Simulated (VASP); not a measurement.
# PbSe in VASP: notebook, part 2 of 2

VASP 6.6.1.

### 4 Surface energy, PBEsol

This run uses another cell than the first one, of 80.78 Å³/atom, 1.729 times its volume.

INCAR.step1

```
SYSTEM = PbSe
PREC = Accurate
ENCUT = 310
EDIFF = 1E-6
ISMEAR = 0
SIGMA = 0.05
LREAL = .False.
LASPH = .True.
ALGO = Normal
NELM = 120
LWAVE = .False.
LCHARG = .False.
GGA = PS
KPAR = 8
```

KPOINTS.step1

```
Automatic mesh
0
Gamma
  5 5 18
  0 0 0
```

POSCAR.step1

```
PbSe
1.0
    4.3096683404      0.0000000000      0.0000000000
    0.0000000000      4.3096683404      0.0000000000
    2.1548341701      2.1548341701      3.0473957081
Pb Se
1 1
Direct
    0.0000000000      0.0000000000      0.0000000000
    0.5000000000      0.5000000000      0.0000000000
```

INCAR.step2

```
SYSTEM = PbSe
PREC = Accurate
ENCUT = 310
EDIFF = 1E-6
ISMEAR = 0
SIGMA = 0.05
LREAL = .False.
LASPH = .True.
ALGO = Normal
NELM = 120
LWAVE = .False.
LCHARG = .False.
GGA = PS
KPAR = 8
LVHAR = .True.
LVACPOTAV = .True.
LDIPOL = .True.
IDIPOL = 3
DIPOL = 0.5 0.5 0.5
```

KPOINTS.step2

```
Automatic mesh
0
Gamma
  5 5 1
  0 0 0
```

POSCAR.step2

```
PbSe
1.0
    4.3096683404      0.0000000000      0.0000000000
    0.0000000000      4.3096683404      0.0000000000
    0.0000000000      0.0000000000     26.0947914145
Pb Se
3 3
Direct
    0.2500000000      0.2500000000      0.3832182385
    0.7500000000      0.7500000000      0.5000000000
    0.2500000000      0.2500000000      0.6167817615
    0.7500000000      0.7500000000      0.3832182385
    0.2500000000      0.2500000000      0.5000000000
    0.7500000000      0.7500000000      0.6167817615
```

Potentials or basis: VASP PAW PBE potentials, release 64 (Pb_d, Se).

On the command line:

```console
$ cat potpaw_PBE.64/Pb_d/POTCAR potpaw_PBE.64/Se/POTCAR > POTCAR
$ cp INCAR.step1 INCAR
$ cp KPOINTS.step1 KPOINTS
$ cp POSCAR.step1 POSCAR
$ mpirun -np 8 vasp_std > vasp.out
$ rm WAVECAR CHG
$ cp INCAR.step2 INCAR
$ cp KPOINTS.step2 KPOINTS
$ cp POSCAR.step2 POSCAR
$ mpirun -np 8 vasp_std > vasp.out
```

OUTCAR:

```text
SYSTEM = PbSe
   PREC = Accurate
   ENCUT = 310
   EDIFF = 1E-6
   ISMEAR = 0
   LREAL = .False.
   LASPH = .True.
   NELM = 120
   GGA = PS

 Found      6 irreducible k-points:

 Following reciprocal coordinates:
            Coordinates               Weight
  0.000000  0.000000  0.000000      1.000000
  0.200000  0.000000  0.000000      4.000000
  0.400000  0.000000  0.000000      4.000000
  0.200000  0.200000  0.000000      4.000000
  0.400000  0.200000  0.000000      8.000000
  0.400000  0.400000  0.000000      4.000000
   k-points           NKPTS =      6   k-points in BZ     NKDIM =      6   number of bands    NBANDS=     36
   number of dos      NEDOS =    301   number of ions     NIONS =      6
   total plane-waves  NPLWV = 117600
   dimension x,y,z NGX =    28 NGY =   28 NGZ =  150
   dimension x,y,z NGXF=    56 NGYF=   56 NGZF=  300
   ions per type =               3   3
   NGX,Y,Z   is equivalent  to a cutoff of  10.80, 10.80,  9.56 a.u.
   NGXF,Y,Z  is equivalent  to a cutoff of  21.60, 21.60, 19.11 a.u.
 SYSTEM =  PbSe
   PREC   = accura    normal or accurate (medium, high low for compatibility)
   ISTART =      0    job   : 0-new  1-cont  2-samecut
   ICHARG =      2    charge: 1-file 2-atom 10-const
   ISPIN  =      1    spin polarized calculation?
[... 79 lines left out ...]
 k-point     1 :       0.0000    0.0000    0.0000
  band No.  band energies     occupation
      1     -17.9710      2.00000
      2     -17.9550      2.00000
      3     -17.8690      2.00000
      4     -17.8690      2.00000
      5     -17.8682      2.00000
      6     -17.8682      2.00000
[... 223 lines left out ...]
     35       3.3889      0.00000
     36       3.6848      0.00000

------------------------ aborting loop because EDIFF is reached ----------------------------------------

  FORCE on cell =-STRESS in cart. coord.  units (eV):
  Direction    XX          YY          ZZ          XY          YZ          ZX
  --------------------------------------------------------------------------------------
  -------------------------------------------------------------------------------------
  Total       -1.7509813     -1.7509813     -3.0426374      0.0000000      0.0000000      0.0000000
  in kB       -5.7882937     -5.7882937    -10.0581765      0.0000000      0.0000000      0.0000000
  external PRESSURE =      -7.2115880 kB  Pullay stress =       0.0000000 kB

 VOLUME and BASIS-vectors are now :
 -----------------------------------------------------------------------------
  energy-cutoff  :      310.00
  volume of cell :      484.66
      direct lattice vectors                 reciprocal lattice vectors
     4.309668340  0.000000000  0.000000000     0.232036417  0.000000000  0.000000000
     0.000000000  4.309668340  0.000000000     0.000000000  0.232036417  0.000000000
     0.000000000  0.000000000 26.094791415     0.000000000  0.000000000  0.038321824

 POSITION                                       TOTAL-FORCE (eV/Angst)
 -----------------------------------------------------------------------------------
      1.07742      1.07742     10.00000         0.000000     -0.000000      0.344610
      3.23225      3.23225     13.04740        -0.000000      0.000000      0.000000
      1.07742      1.07742     16.09479        -0.000000     -0.000000     -0.344610
      3.23225      3.23225     10.00000         0.000000     -0.000000      0.082801
      1.07742      1.07742     13.04740        -0.000000     -0.000000      0.000000
      3.23225      3.23225     16.09479        -0.000000     -0.000000     -0.082801
 -----------------------------------------------------------------------------------
    total drift:                                0.000000      0.000000     -0.000000

  FREE ENERGIE OF THE ION-ELECTRON SYSTEM (eV)
  ---------------------------------------------------
  free  energy   TOTEN  =       -26.0431972013 eV

  energy  without entropy=      -26.0431972013  energy(sigma->0) =      -26.04319720

 vacuum level on the upper side and lower side of the slab         3.220         3.220
```

Wall time 28 s (8 MPI ranks of AMD EPYC 9R45 (Zen 5), shared host); peak memory 0.32 GiB.

These settings aren't checked as converged: the numbers below hold their error.

Results:

| Item | Value |
| --- | --- |
| Free energy | -26.0432 eV |
| Largest force | 0.345 eV/Å |
| Band gap on the k mesh | 0.88 eV, direct |
| Ionisation potential of the upper face | 4.43 eV |

Caveat: the PAW data sets were made with another functional, which shifts forces and pressure a little; spin-orbit coupling is left out, which as a rule narrows the gap of such compounds by several tenths of an eV.

### 5 Surface energy, PBEsol

INCAR.step1 is that of step 4.

KPOINTS.step1

```
Automatic mesh
0
Gamma
  2 2 18
  0 0 0
```

POSCAR.step1 is that of step 4.

INCAR.step2: that of step 4 with these lines changed.

```diff
@@ -13,3 +13,2 @@
 GGA = PS
-KPAR = 8
 LVHAR = .True.
```

KPOINTS.step2

```
Automatic mesh
0
Gamma
  2 2 1
  0 0 0
```

POSCAR.step2

```
PbSe
1.0
    4.3096683404      0.0000000000      0.0000000000
    0.0000000000      4.3096683404      0.0000000000
    0.0000000000      0.0000000000     15.0947914145
Pb Se
3 3
Direct
    0.2500000000      0.2500000000      0.2981160770
    0.7500000000      0.7500000000      0.5000000000
    0.2500000000      0.2500000000      0.7018839230
    0.7500000000      0.7500000000      0.2981160770
    0.2500000000      0.2500000000      0.5000000000
    0.7500000000      0.7500000000      0.7018839230
```

Potentials or basis: VASP PAW PBE potentials, release 64 (Pb_d, Se).

On the command line:

```console
$ cat potpaw_PBE.64/Pb_d/POTCAR potpaw_PBE.64/Se/POTCAR > POTCAR
$ cp INCAR.step1 INCAR
$ cp KPOINTS.step1 KPOINTS
$ cp POSCAR.step1 POSCAR
$ mpirun -np 8 vasp_std > vasp.out
$ rm WAVECAR CHG
$ cp INCAR.step2 INCAR
$ cp KPOINTS.step2 KPOINTS
$ cp POSCAR.step2 POSCAR
$ mpirun -np 8 vasp_std > vasp.out
```

OUTCAR:

```text
SYSTEM = PbSe
   PREC = Accurate
   ENCUT = 310
   EDIFF = 1E-6
   ISMEAR = 0
   LREAL = .False.
   LASPH = .True.
   NELM = 120
   GGA = PS

 Found      3 irreducible k-points:

 Following reciprocal coordinates:
            Coordinates               Weight
  0.000000  0.000000  0.000000      1.000000
  0.500000  0.000000  0.000000      2.000000
  0.500000  0.500000  0.000000      1.000000
   k-points           NKPTS =      3   k-points in BZ     NKDIM =      3   number of bands    NBANDS=     40
   number of dos      NEDOS =    301   number of ions     NIONS =      6
   total plane-waves  NPLWV =  70560
   dimension x,y,z NGX =    28 NGY =   28 NGZ =   90
   dimension x,y,z NGXF=    56 NGYF=   56 NGZF=  180
   ions per type =               3   3
   NGX,Y,Z   is equivalent  to a cutoff of  10.80, 10.80,  9.91 a.u.
   NGXF,Y,Z  is equivalent  to a cutoff of  21.60, 21.60, 19.82 a.u.
 SYSTEM =  PbSe
   PREC   = accura    normal or accurate (medium, high low for compatibility)
   ISTART =      0    job   : 0-new  1-cont  2-samecut
   ICHARG =      2    charge: 1-file 2-atom 10-const
   ISPIN  =      1    spin polarized calculation?
   LNONCOLLINEAR =      F non collinear calculations
[... 74 lines left out ...]
 cond. band min:       1.9120187208   @ k =   0.5000   0.0000   0.0000
 fundamental gap:      0.5910449975
 Fermi energy:         1.5499841619

 k-point     1 :       0.0000    0.0000    0.0000
  band No.  band energies     occupation
      1     -15.8169      2.00000
      2     -15.8060      2.00000
      3     -15.7357      2.00000
      4     -15.7357      2.00000
      5     -15.7355      2.00000
      6     -15.7355      2.00000
[... 118 lines left out ...]
     39       7.1158      0.00000
     40       7.4592      0.00000

------------------------ aborting loop because EDIFF is reached ----------------------------------------

  FORCE on cell =-STRESS in cart. coord.  units (eV):
  Direction    XX          YY          ZZ          XY          YZ          ZX
  --------------------------------------------------------------------------------------
  -------------------------------------------------------------------------------------
  Total        5.2130480      5.2130480     -7.2896231      0.0000000      0.0000000     -0.0000000
  in kB       29.7911651     29.7911651    -41.6582325      0.0000000      0.0000000     -0.0000000
  external PRESSURE =       5.9746992 kB  Pullay stress =       0.0000000 kB

 VOLUME and BASIS-vectors are now :
 -----------------------------------------------------------------------------
  energy-cutoff  :      310.00
  volume of cell :      280.36
      direct lattice vectors                 reciprocal lattice vectors
     4.309668340  0.000000000  0.000000000     0.232036417  0.000000000  0.000000000
     0.000000000  4.309668340  0.000000000     0.000000000  0.232036417  0.000000000
     0.000000000  0.000000000 15.094791414     0.000000000  0.000000000  0.066248017

 POSITION                                       TOTAL-FORCE (eV/Angst)
 -----------------------------------------------------------------------------------
      1.07742      1.07742      4.50000        -0.000000      0.000000      0.384837
      3.23225      3.23225      7.54740         0.000000     -0.000000     -0.000000
      1.07742      1.07742     10.59479         0.000000      0.000000     -0.384837
      3.23225      3.23225      4.50000         0.000000     -0.000000      0.734243
      1.07742      1.07742      7.54740        -0.000000     -0.000000     -0.000000
      3.23225      3.23225     10.59479        -0.000000      0.000000     -0.734243
 -----------------------------------------------------------------------------------
    total drift:                                0.000000      0.000000     -0.000000

  FREE ENERGIE OF THE ION-ELECTRON SYSTEM (eV)
  ---------------------------------------------------
  free  energy   TOTEN  =       -23.7558351938 eV

  energy  without entropy=      -23.7558351938  energy(sigma->0) =      -23.75583519
```

OSZICAR.step1:

```text
N       E                     dE             d eps       ncg     rms          rms(c)
DAV:   1     0.133002203020E+03    0.13300E+03   -0.74153E+03   532   0.993E+02
DAV:   2     0.131114826604E+01   -0.13169E+03   -0.12944E+03   568   0.299E+02
DAV:   3    -0.844226677848E+01   -0.97534E+01   -0.97109E+01   742   0.872E+01
DAV:   4    -0.861071426278E+01   -0.16845E+00   -0.16840E+00   570   0.141E+01
DAV:   5    -0.861588749829E+01   -0.51732E-02   -0.51732E-02   728   0.229E+00    0.283E+00
DAV:   6    -0.826034377268E+01    0.35554E+00   -0.94163E-01   782   0.734E+00    0.160E+00
DAV:   7    -0.824809615167E+01    0.12248E-01   -0.14109E-01   632   0.206E+00    0.897E-01
DAV:   8    -0.824922243328E+01   -0.11263E-02   -0.18156E-02   634   0.157E+00    0.207E-01
DAV:   9    -0.824822023757E+01    0.10022E-02   -0.53436E-03   774   0.643E-01    0.645E-02
DAV:  10    -0.824826424106E+01   -0.44003E-04   -0.27822E-04   592   0.117E-01    0.190E-02
DAV:  11    -0.824826994036E+01   -0.56993E-05   -0.17037E-05   634   0.456E-02    0.760E-03
DAV:  12    -0.824827038761E+01   -0.44725E-06   -0.54225E-06   614   0.271E-02
   1 F= -.82482704E+01 E0= -.82476548E+01  d E =-.123127E-02
```

It took 6.7 s on 8 MPI ranks of AMD EPYC 9R45 (Zen 5), shared host; peak memory 0.13 GiB.

These settings aren't checked as converged: the numbers below hold their error.

What came out:

- Free energy: -23.7558 eV
- Largest force: 0.734 eV/Å
- Band gap on the k mesh: 0.59 eV, direct

Caveat: the k mesh is coarse (spacing up to 0.73 Å⁻¹), so the values aren't converged; the PAW data sets were made with another functional, which shifts forces and pressure a little; spin-orbit coupling is left out, which as a rule narrows the gap of such compounds by several tenths of an eV.
